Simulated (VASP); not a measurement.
**SnSe: structure and properties in VASP**

What structure and properties does r2SCAN + rVV10 give SnSe, and how near are they to the measured ones? The steps: full relaxation (r2SCAN + rVV10), second relaxation, single point with fields (r2SCAN + rVV10), bands along the symmetry lines (r2SCAN + rVV10), total and projected DOS (r2SCAN + rVV10), zone-centre phonons (r2SCAN + rVV10), volume scan with r2SCAN + rVV10, fit for r2SCAN + rVV10, independent-particle dielectric function (r2SCAN + rVV10) and band structure (r2SCAN + rVV10 + SOC). Left out of this account: 1 further run (core levels: core levels are not valid at this level). The start is a computed cell from the Materials Project.

Main program and level: VASP 6.6.1; r2SCAN with rVV10; plane waves and PAW (Sn_d, Se), in the first sound run; inputs show where later runs differ.

Experimental background.

“Direct observation of double valence-band extrema and anisotropic effective masses of the thermoelectric material SnSe” (2017, arxiv:1712.09198) quotes from earlier work for SnSe, orthorhombic Pnma layered (bulk crystal, 295 K): lattice constant a (a (layer stacking direction)) 11.501 Å [literature structure used as calculation input; not this paper's sample]; lattice constant b 4.153 Å [literature structure used as calculation input; not this paper's sample]; lattice constant c 4.445 Å [literature structure used as calculation input; not this paper's sample].

For SnSe, orthorhombic Pnma layered (pristine undoped p-type crystal polished to about 20 um, 295 K), “Giant Room‐Temperature Power Factor in p‐Type Thermoelectric SnSe under High Pressure” (2022, pmc:9284162) gives, by near-infrared absorption spectroscopy: band gap (indirect optical gap from absorption edge) 0.83 eV [indirect gap from room-temperature absorption edge of a polished piece about 20 µm thick].

For SnSe, GeS-type orthorhombic (Phase I) (CVT-grown SnSe in DAC, Daphne 7373 medium, 300 K), “Topological Dirac line nodes and superconductivity coexist in SnSe at high pressure” (2016, arxiv:1608.06763) gives, by EOS fit to synchrotron XRD P-V data: bulk modulus (B0, third-order Birch-Murnaghan) 39.8 GPa [equation-of-state fit parameter, correlated with B' and V0; no uncertainty given].

## 1. Set-up

Before any relaxation, the start is as follows. The structure is orthorhombic, space group Pnma (No. 62). The conventional cell has a = 11.664 Å, b = 4.126 Å, c = 4.701 Å, α = 90.00°, β = 90.00°, γ = 90.00°. Nearest to Sn lie 3 Se at 2.77 Å. Se has 3 Sn at 2.77 Å nearest. Farther neighbours and most contacts between anions are not listed.

Coordinates:

```cif
data_structure
_symmetry_space_group_name_H-M 'Pnma'
_symmetry_Int_Tables_number 62
_cell_length_a 11.6645
_cell_length_b 4.1263
_cell_length_c 4.7009
_cell_angle_alpha 90.000
_cell_angle_beta 90.000
_cell_angle_gamma 90.000
_cell_volume 226.26
loop_
_atom_site_label
_atom_site_type_symbol
_atom_site_symmetry_multiplicity
_atom_site_Wyckoff_symbol
_atom_site_fract_x
_atom_site_fract_y
_atom_site_fract_z
_atom_site_occupancy
Sn1 Sn 4 c 0.61879 0.75000 0.37655 1
Se1 Se 4 c 0.14855 0.25000 0.50918 1
```

## 2. Full relaxation (r2SCAN + rVV10)

The start need not lie at this functional's minimum. ISIF = 3 frees volume, shape and positions, and EDIFFG sets the threshold on forces and stress at which the search stops. r2SCAN adds the kinetic-energy density, costs more than a GGA and is run with LASPH. LUSE_VDW switches on a nonlocal correlation term for dispersion.

The input, INCAR:

```
SYSTEM = SnSe
PREC = Accurate
ENCUT = 400
EDIFF = 1E-06
NELM = 100
ISMEAR = 0
SIGMA = 0.05
LREAL = .FALSE.
ALGO = Normal
METAGGA = R2SCAN
LUSE_VDW = .TRUE.
IVDW_NL = 2
BPARAM = 11.95
CPARAM = 0.0093
LASPH = .TRUE.
NBANDS = 49
LORBIT = 11
LWAVE = .FALSE.
LCHARG = .FALSE.
KPAR = 4
IBRION = 2
NSW = 60
ISIF = 3
EDIFFG = -0.01
```

The input, POSCAR:

```
SnSe
1.0
   11.6644585000      0.0000000000      0.0000000000
    0.0000000000      4.1262509500      0.0000000000
    0.0000000000      0.0000000000      4.7009074500
Sn Se
4 4
Direct
    0.6187868500      0.7500000000      0.3765543000
    0.8812131500      0.2500000000      0.8765543000
    0.3812131500      0.2500000000      0.6234457000
    0.1187868500      0.7500000000      0.1234457000
    0.1485530300      0.2500000000      0.5091818000
    0.6485530300      0.2500000000      0.9908182000
    0.3514469700      0.7500000000      0.0091818000
    0.8514469700      0.7500000000      0.4908182000
```

The input, KPOINTS:

```
Automatic mesh
0
Gamma
3 7 6
0 0 0
```

PAW data sets: Sn_d and Se (PBE family, release 64).

Launch:

```bash
$ mpirun -np 4 vasp_std
```

What it wrote:

```text
[banner, memory and clock lines left out]
running    4 mpi-ranks, on    1 nodes
 distrk:  each k-point on    1 cores,    4 groups
 distr:  one band on    1 cores,    1 groups

 POSCAR found type information on POSCAR SnSe
 POSCAR found :  2 types and       8 ions
|                                                                             |
|               ----> ADVICE to this user running VASP <----                  |
|                                                                             |
|     You have switched on vdW-DFT.                                           |
|     This routine was written and supplied by Jiri Klimes. We recommend      |
|     that you carefully read and cite the following publications:            |
|       J. Klimes, D.R. Bowler, A. Michelides                                 |
|          J. Phys.: Cond Matt. 22 022201 (2010)                              |
|       J. Klimes, D.R. Bowler, A. Michelides                                 |
|          Phys. Rev. B. 83, 195131 (2011)                                    |
|     and references therein.                                                 |
|                                                                             |

|                                                                             |
|               ----> ADVICE to this user running VASP <----                  |
|                                                                             |
|     You enforced a specific xc type in the INCAR file but a different       |
|     [... a line on the potential file left out ...]
|     I HOPE YOU KNOW WHAT YOU ARE DOING!                                     |
|                                                                             |

 LDA part: xc-table for (None), standard interpolation
 POSCAR, INCAR and KPOINTS ok, starting setup
 FFT: planning ... GRIDC
 FFT: planning ... GRID_SOFT
 FFT: planning ... GRID
 WAVECAR not read
 entering main loop
       N       E                     dE             d eps       ncg     rms          rms(c)
Total rVV10 correction in eV:      1.9938248    88.0370346
Total rVV10 correction in eV:      1.9938248    88.0370346
Total rVV10 correction in eV:      1.9938248    88.0370346
Total rVV10 correction in eV:      1.9938248    88.0370346
DAV:   1     0.668632545332E+03    0.66863E+03   -0.32972E+04  3288   0.179E+03
DAV:   2    -0.370978586592E+02   -0.70573E+03   -0.68531E+03  3224   0.525E+02
DAV:   3    -0.163096316798E+03   -0.12600E+03   -0.12069E+03  3824   0.192E+02
DAV:   4    -0.170981124556E+03   -0.78848E+01   -0.77879E+01  3647   0.504E+01
DAV:   5    -0.171247610124E+03   -0.26649E+00   -0.26606E+00  3940   0.966E+00    0.758E+00
Total rVV10 correction in eV:      2.0203245    88.0370277
Total rVV10 correction in eV:      2.0203245    88.0370277
Total rVV10 correction in eV:      2.0203245    88.0370277
Total rVV10 correction in eV:      2.0203245    88.0370277
DAV:   6    -0.157691338136E+03    0.13556E+02   -0.43688E+00  4262   0.190E+01    0.516E+00
Total rVV10 correction in eV:      2.0519747    88.0370277
Total rVV10 correction in eV:      2.0519747    88.0370277
Total rVV10 correction in eV:      2.0519747    88.0370277
Total rVV10 correction in eV:      2.0519747    88.0370277
DAV:   7    -0.157747157100E+03   -0.55819E-01   -0.87526E-01  3990   0.393E+00    0.195E+00
Total rVV10 correction in eV:      2.0587899    88.0370277
Total rVV10 correction in eV:      2.0587899    88.0370277
Total rVV10 correction in eV:      2.0587899    88.0370277
Total rVV10 correction in eV:      2.0587899    88.0370277
DAV:   8    -0.157764248494E+03   -0.17091E-01   -0.45220E-02  3988   0.155E+00    0.602E-01
Total rVV10 correction in eV:      2.0624469    88.0370277
Total rVV10 correction in eV:      2.0624469    88.0370277
Total rVV10 correction in eV:      2.0624469    88.0370277
Total rVV10 correction in eV:      2.0624469    88.0370277
DAV:   9    -0.157768397499E+03   -0.41490E-02   -0.99228E-03  3727   0.451E-01    0.236E-01
Total rVV10 correction in eV:      2.0637449    88.0370277
Total rVV10 correction in eV:      2.0637449    88.0370277
Total rVV10 correction in eV:      2.0637449    88.0370277
Total rVV10 correction in eV:      2.0637449    88.0370277
DAV:  10    -0.157768731161E+03   -0.33366E-03   -0.13684E-03  4241   0.293E-01    0.974E-02
Total rVV10 correction in eV:      2.0647703    88.0370277
Total rVV10 correction in eV:      2.0647703    88.0370277
Total rVV10 correction in eV:      2.0647703    88.0370277
Total rVV10 correction in eV:      2.0647703    88.0370277
DAV:  11    -0.157768902680E+03   -0.17152E-03   -0.46164E-04  3656   0.112E-01    0.178E-02
Total rVV10 correction in eV:      2.0648714    88.0370277
Total rVV10 correction in eV:      2.0648714    88.0370277
Total rVV10 correction in eV:      2.0648714    88.0370277
Total rVV10 correction in eV:      2.0648714    88.0370277
DAV:  12    -0.157768906900E+03   -0.42199E-05   -0.51831E-05  4331   0.477E-02    0.124E-02
Total rVV10 correction in eV:      2.0650779    88.0370277
Total rVV10 correction in eV:      2.0650779    88.0370277
Total rVV10 correction in eV:      2.0650779    88.0370277
Total rVV10 correction in eV:      2.0650779    88.0370277
DAV:  13    -0.157768909115E+03   -0.22147E-05   -0.16509E-05  3521   0.227E-02    0.305E-03
Total rVV10 correction in eV:      2.0650630    88.0370277
Total rVV10 correction in eV:      2.0650630    88.0370277
Total rVV10 correction in eV:      2.0650630    88.0370277
Total rVV10 correction in eV:      2.0650630    88.0370277
DAV:  14    -0.157768908652E+03    0.46280E-06   -0.11634E-06  2181   0.752E-03
Total rVV10 correction in eV:      2.0650528    88.0370277
Total rVV10 correction in eV:      2.0650528    88.0370277
Total rVV10 correction in eV:      2.0650528    88.0370277
Total rVV10 correction in eV:      2.0650528    88.0370277
Total rVV10 correction in eV:      2.0650605    88.0370277
Total rVV10 correction in eV:      2.0650605    88.0370277
Total rVV10 correction in eV:      2.0650605    88.0370277
Total rVV10 correction in eV:      2.0650605    88.0370277
   1 F= -.15776891E+03 E0= -.15776891E+03  d E =-.157769E+03
 curvature:   0.00 expect dE= 0.000E+00 dE for cont linesearch  0.000E+00
 trial: gam= 0.00000 g(F)=  0.497E-03 g(S)=  0.262E-01 ort = 0.000E+00 (trialstep = 0.100E+01)
 search vector abs. value=  0.267E-01
 bond charge predicted
       N       E                     dE             d eps       ncg     rms          rms(c)
Total rVV10 correction in eV:      2.0670737    88.0370277
Total rVV10 correction in eV:      2.0670737    88.0370277
Total rVV10 correction in eV:      2.0670737    88.0370277
Total rVV10 correction in eV:      2.0670737    88.0370277
DAV:   1    -0.158076883210E+03   -0.30797E+00   -0.71572E+00  4146   0.253E+01    0.315E+00
Total rVV10 correction in eV:      2.0531564    88.0370347
Total rVV10 correction in eV:      2.0531564    88.0370347
Total rVV10 correction in eV:      2.0531564    88.0370347
Total rVV10 correction in eV:      2.0531564    88.0370347
DAV:   2    -0.157836764634E+03    0.24012E+00   -0.48756E-01  3896   0.669E+00    0.138E+00
Total rVV10 correction in eV:      2.0437557    88.0370347
Total rVV10 correction in eV:      2.0437557    88.0370347
Total rVV10 correction in eV:      2.0437557    88.0370347
Total rVV10 correction in eV:      2.0437557    88.0370347
DAV:   3    -0.157781146733E+03    0.55618E-01   -0.18504E-01  4022   0.404E+00    0.297E-01
Total rVV10 correction in eV:      2.0432942    88.0370347
Total rVV10 correction in eV:      2.0432942    88.0370347
Total rVV10 correction in eV:      2.0432942    88.0370347
Total rVV10 correction in eV:      2.0432942    88.0370347
DAV:   4    -0.157779674791E+03    0.14719E-02   -0.73709E-03  3293   0.517E-01    0.154E-01
Total rVV10 correction in eV:      2.0422991    88.0370347
Total rVV10 correction in eV:      2.0422991    88.0370347
Total rVV10 correction in eV:      2.0422991    88.0370347
Total rVV10 correction in eV:      2.0422991    88.0370347
DAV:   5    -0.157779388640E+03    0.28615E-03   -0.82332E-04  4385   0.160E-01    0.765E-02
Total rVV10 correction in eV:      2.0417552    88.0370347
Total rVV10 correction in eV:      2.0417552    88.0370347
Total rVV10 correction in eV:      2.0417552    88.0370347
Total rVV10 correction in eV:      2.0417552    88.0370347
DAV:   6    -0.157779388072E+03    0.56823E-06   -0.90889E-05  3881   0.649E-02    0.192E-02
Total rVV10 correction in eV:      2.0415446    88.0370347
Total rVV10 correction in eV:      2.0415446    88.0370347
Total rVV10 correction in eV:      2.0415446    88.0370347
Total rVV10 correction in eV:      2.0415446    88.0370347
DAV:   7    -0.157779391102E+03   -0.30298E-05   -0.73808E-06  4018   0.158E-02    0.538E-03
Total rVV10 correction in eV:      2.0415044    88.0370347
Total rVV10 correction in eV:      2.0415044    88.0370347
Total rVV10 correction in eV:      2.0415044    88.0370347
Total rVV10 correction in eV:      2.0415044    88.0370347
DAV:   8    -0.157779390981E+03    0.12095E-06   -0.15035E-06  2120   0.767E-03
Total rVV10 correction in eV:      2.0414794    88.0370347
Total rVV10 correction in eV:      2.0414794    88.0370347
Total rVV10 correction in eV:      2.0414794    88.0370347
Total rVV10 correction in eV:      2.0414794    88.0370347
Total rVV10 correction in eV:      2.0414901    88.0370347
Total rVV10 correction in eV:      2.0414901    88.0370347
Total rVV10 correction in eV:      2.0414901    88.0370347
Total rVV10 correction in eV:      2.0414901    88.0370347
   2 F= -.15777939E+03 E0= -.15777939E+03  d E =-.104823E-01
[... from here on, the cycles between the ionic steps are left out ...]
   3 F= -.15777993E+03 E0= -.15777993E+03  d E =-.110263E-01
   4 F= -.15778539E+03 E0= -.15778539E+03  d E =-.545310E-02
   5 F= -.15779342E+03 E0= -.15779342E+03  d E =-.134829E-01
   6 F= -.15779353E+03 E0= -.15779353E+03  d E =-.135985E-01
   7 F= -.15779519E+03 E0= -.15779519E+03  d E =-.165917E-02
   8 F= -.15779571E+03 E0= -.15779571E+03  d E =-.217680E-02
   9 F= -.15779577E+03 E0= -.15779577E+03  d E =-.589409E-04
  10 F= -.15779618E+03 E0= -.15779618E+03  d E =-.472299E-03
  11 F= -.15779630E+03 E0= -.15779630E+03  d E =-.121515E-03
  12 F= -.15779634E+03 E0= -.15779634E+03  d E =-.154383E-03
  13 F= -.15779643E+03 E0= -.15779643E+03  d E =-.943062E-04
 ZBRENT: can't locate minimum, use default step
 trial-energy change:   -0.000094  1 .order   -0.000093   -0.000101   -0.000085
 step:   2.4562(harm=  3.8931)  dis= 0.00290  next Energy=  -157.796657 (dE=-0.320E-03)
 bond charge predicted
       N       E                     dE             d eps       ncg     rms          rms(c)
Total rVV10 correction in eV:      2.0182928    88.0370285
Total rVV10 correction in eV:      2.0182928    88.0370285
Total rVV10 correction in eV:      2.0182928    88.0370285
Total rVV10 correction in eV:      2.0182928    88.0370285
DAV:   1    -0.157796592193E+03   -0.16117E-03   -0.21953E-01  3383   0.208E+00    0.231E-01
Total rVV10 correction in eV:      2.0180896    88.0370284
Total rVV10 correction in eV:      2.0180896    88.0370284
Total rVV10 correction in eV:      2.0180896    88.0370284
Total rVV10 correction in eV:      2.0180896    88.0370284
DAV:   2    -0.157797047507E+03   -0.45531E-03   -0.11853E-02  4533   0.864E-01    0.126E-01
Total rVV10 correction in eV:      2.0179768    88.0370284
Total rVV10 correction in eV:      2.0179768    88.0370284
Total rVV10 correction in eV:      2.0179768    88.0370284
Total rVV10 correction in eV:      2.0179768    88.0370284
DAV:   3    -0.157796715417E+03    0.33209E-03   -0.48704E-04  4585   0.178E-01    0.689E-02
Total rVV10 correction in eV:      2.0178716    88.0370284
Total rVV10 correction in eV:      2.0178716    88.0370284
Total rVV10 correction in eV:      2.0178716    88.0370284
Total rVV10 correction in eV:      2.0178716    88.0370284
DAV:   4    -0.157796613658E+03    0.10176E-03   -0.20475E-04  4005   0.133E-01    0.806E-03
Total rVV10 correction in eV:      2.0178663    88.0370284
Total rVV10 correction in eV:      2.0178663    88.0370284
Total rVV10 correction in eV:      2.0178663    88.0370284
Total rVV10 correction in eV:      2.0178663    88.0370284
DAV:   5    -0.157796626935E+03   -0.13277E-04   -0.11548E-04  3455   0.857E-02    0.660E-03
Total rVV10 correction in eV:      2.0178674    88.0370284
Total rVV10 correction in eV:      2.0178674    88.0370284
Total rVV10 correction in eV:      2.0178674    88.0370284
Total rVV10 correction in eV:      2.0178674    88.0370284
DAV:   6    -0.157796627498E+03   -0.56255E-06   -0.29983E-06  2411   0.120E-02
Total rVV10 correction in eV:      2.0178672    88.0370284
Total rVV10 correction in eV:      2.0178672    88.0370284
Total rVV10 correction in eV:      2.0178672    88.0370284
Total rVV10 correction in eV:      2.0178672    88.0370284
Total rVV10 correction in eV:      2.0178666    88.0370284
Total rVV10 correction in eV:      2.0178666    88.0370284
Total rVV10 correction in eV:      2.0178666    88.0370284
Total rVV10 correction in eV:      2.0178666    88.0370284
  14 F= -.15779663E+03 E0= -.15779663E+03  d E =-.290630E-03
 curvature:  -4.18 expect dE=-0.744E-04 dE for cont linesearch -0.339E-04
 trial: gam=-0.09160 g(F)=  0.129E-04 g(S)=  0.490E-05 ort = 0.595E-04 (trialstep = 0.982E+00)
 search vector abs. value=  0.106E-04
 reached required accuracy - stopping structural energy minimisation
```

It took 20 min on 4 MPI ranks of Intel Xeon 6975P-C (Granite Rapids), shared host; peak memory 2.6 GiB.

The logs omit lines about the potential files and the build; timing stands in the text.

(Part 1 of 11 ends here.)

[Lines on the potential files, build, host, timing and source positions are cut from VASP's logs without a mark.]

[Logs are printed without paths, hosts, clocks, repeated set-up lines and the standing remarks that a program may print on its own settings, such as how far it seeks lower states.]

[Hosts, paths, dates, database ids (printed as entryN), source tags and the programs' standing remarks are cut or masked in the printed files.]

[A measured line is paired with the nearest computed mode of its activity, which favours agreement.]

[In band tables of VASP the shares of atoms and orbitals are scaled to a sum of 1 inside the atoms' spheres.]
